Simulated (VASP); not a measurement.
# Zr3Cu (Pm-3m) in VASP: further runs, part 2 of 2

VASP 6.6.1.

## 3. Single point, r2SCAN

This run uses another cell than the first one, of 19.24 Å³/atom.

Input file POSCAR:

```
Zr3Cu
1.0
    4.2532490731      0.0000000000      0.0000000000
    0.0000000000      4.2532490731      0.0000000000
    0.0000000000      0.0000000000      4.2532490731
Zr Cu
3 1
Direct
    0.5000000000      0.5000000000      0.0000000000
    0.5000000000      0.0000000000      0.5000000000
    0.0000000000      0.5000000000      0.5000000000
    0.0000000000      0.0000000000      0.0000000000
```

Input file INCAR.step1:

```
ALGO = Normal ; EDIFF = 1E-4
ENCUT = 520 ; GGA = PE
ISMEAR = -1 ; LASPH = T
LCHARG = F ; LREAL = F
LWAVE = T ; NBANDS = 32
NELM = 80 ; PREC = Accurate
SIGMA = 0.1
```

Input file INCAR.step2:

```
ALGO = Normal ; EDIFF = 1E-6
ENCUT = 520 ; ISIF = 2
ISMEAR = -1 ; ISTART = 1
LASPH = T ; LCHARG = F
LMIXTAU = T ; LREAL = F
LWAVE = F ; METAGGA = R2SCAN
NBANDS = 32 ; NELM = 80
PREC = Accurate ; SIGMA = 0.1
```

Input file KPOINTS:

```
k-points
0
Gamma
  6 6 6
```

Potentials or basis: VASP PAW PBE potentials, release 64 (Zr_sv, Cu).

Command:

```bash
$ cat potpaw_PBE.64/Zr_sv/POTCAR potpaw_PBE.64/Cu/POTCAR > POTCAR
$ cp INCAR.step1 INCAR
$ mpirun -np 1 vasp_std > vasp.out
$ cp INCAR.step2 INCAR
$ mpirun -np 1 vasp_std > vasp.out
```

OUTCAR:

```text
EDIFF = 1E-6
   ENCUT = 520
   ISIF = 2
   ISMEAR = -1
   ISTART = 1
   LASPH = T
   LREAL = F
   METAGGA = R2SCAN
   NELM = 80
   PREC = Accurate

 ion  position               nearest neighbor table
   1  0.500  0.500  0.000-   2 3.01   3 3.01   4 3.01   2 3.01   3 3.01   2 3.01   4 3.01   2 3.01
                             3 3.01   4 3.01   3 3.01   4 3.01
   2  0.500  0.000  0.500-   1 3.01   3 3.01   4 3.01   1 3.01   4 3.01   1 3.01   3 3.01   1 3.01
                             3 3.01   4 3.01   4 3.01   3 3.01
[... 898 lines left out ...]
  --------------------------------------------------------------------------------------
  -------------------------------------------------------------------------------------
  Total        1.8189951      1.8189951      1.8189951     -0.0000000     -0.0000000      0.0000000
  in kB       37.8773571     37.8773571     37.8773571     -0.0000000     -0.0000000      0.0000000
  external PRESSURE =      37.8773571 kB  Pullay stress =       0.0000000 kB

 VOLUME and BASIS-vectors are now :
 -----------------------------------------------------------------------------
  energy-cutoff  :      520.00
  volume of cell :       76.94
      direct lattice vectors                 reciprocal lattice vectors
     4.253249073  0.000000000  0.000000000     0.235114376  0.000000000  0.000000000
     0.000000000  4.253249073  0.000000000     0.000000000  0.235114376  0.000000000
     0.000000000  0.000000000  4.253249073     0.000000000  0.000000000  0.235114376

 POSITION                                       TOTAL-FORCE (eV/Angst)
 -----------------------------------------------------------------------------------
      2.12662      2.12662      0.00000         0.000000      0.000000      0.000000
      2.12662      0.00000      2.12662         0.000000      0.000000      0.000000
      0.00000      2.12662      2.12662         0.000000      0.000000      0.000000
      0.00000      0.00000      0.00000         0.000000      0.000000      0.000000
 -----------------------------------------------------------------------------------
    total drift:                                0.000000     -0.000000     -0.000000

  FREE ENERGIE OF THE ION-ELECTRON SYSTEM (eV)
  ---------------------------------------------------
  free  energy   TOTEN  =       -78.8552834867 eV

  energy  without entropy=      -78.7027232608  energy(sigma->0) =      -78.77900337
```

OUTCAR.step1:

```text
EDIFF = 1E-4
   ENCUT = 520
   GGA = PE
   ISMEAR = -1
   LASPH = T
[... 924 lines left out ...]
      2.12662      2.12662      0.00000         0.000000      0.000000      0.000000
      2.12662      0.00000      2.12662         0.000000      0.000000      0.000000
      0.00000      2.12662      2.12662         0.000000      0.000000      0.000000
      0.00000      0.00000      0.00000         0.000000      0.000000      0.000000
 -----------------------------------------------------------------------------------
    total drift:                                0.000000     -0.000000     -0.000000

  FREE ENERGIE OF THE ION-ELECTRON SYSTEM (eV)
  ---------------------------------------------------
  free  energy   TOTEN  =       -29.1950447046 eV

  energy  without entropy=      -29.0447638092  energy(sigma->0) =      -29.11990426
```

OSZICAR.step1:

```text
N       E                     dE             d eps       ncg     rms          rms(c)
DAV:   1     0.557170188623E+03    0.55717E+03   -0.22906E+04  1288   0.170E+03
DAV:   2     0.195870395778E+02   -0.53758E+03   -0.51577E+03  1464   0.480E+02
DAV:   3    -0.263780413868E+02   -0.45965E+02   -0.42729E+02  1976   0.126E+02
DAV:   4    -0.321019454799E+02   -0.57239E+01   -0.56542E+01  2040   0.360E+01
[... 10 lines left out ...]
DAV:  15    -0.292025307424E+02    0.41969E-02   -0.24332E-03  1712   0.656E-01    0.652E-01
DAV:  16    -0.291978204458E+02    0.47103E-02   -0.30729E-03  1616   0.966E-01    0.409E-01
DAV:  17    -0.291950734719E+02    0.27470E-02   -0.55189E-03  1600   0.122E+00    0.928E-02
DAV:  18    -0.291950476332E+02    0.25839E-04   -0.12610E-03  1768   0.240E-01    0.303E-02
DAV:  19    -0.291950447046E+02    0.29286E-05   -0.35979E-05   880   0.480E-02
   1 F= -.29195045E+02 E0= -.29119904E+02  d E =-.150281E+00
```

It took 83 s on 1 thread of Intel Xeon Platinum 8559C (Emerald Rapids), shared host; peak memory 0.2 GiB.

Results:

| Quantity | Value |
| --- | --- |
| Free energy | -78.8553 eV |
| Pressure | 3.8 GPa |
| Band gap on the k mesh | zero (an odd number of electrons rules out a gap without spin polarisation) |

Caveat: the cell stands under pressure; the PAW data sets were made with another functional, which shifts forces and pressure a little.
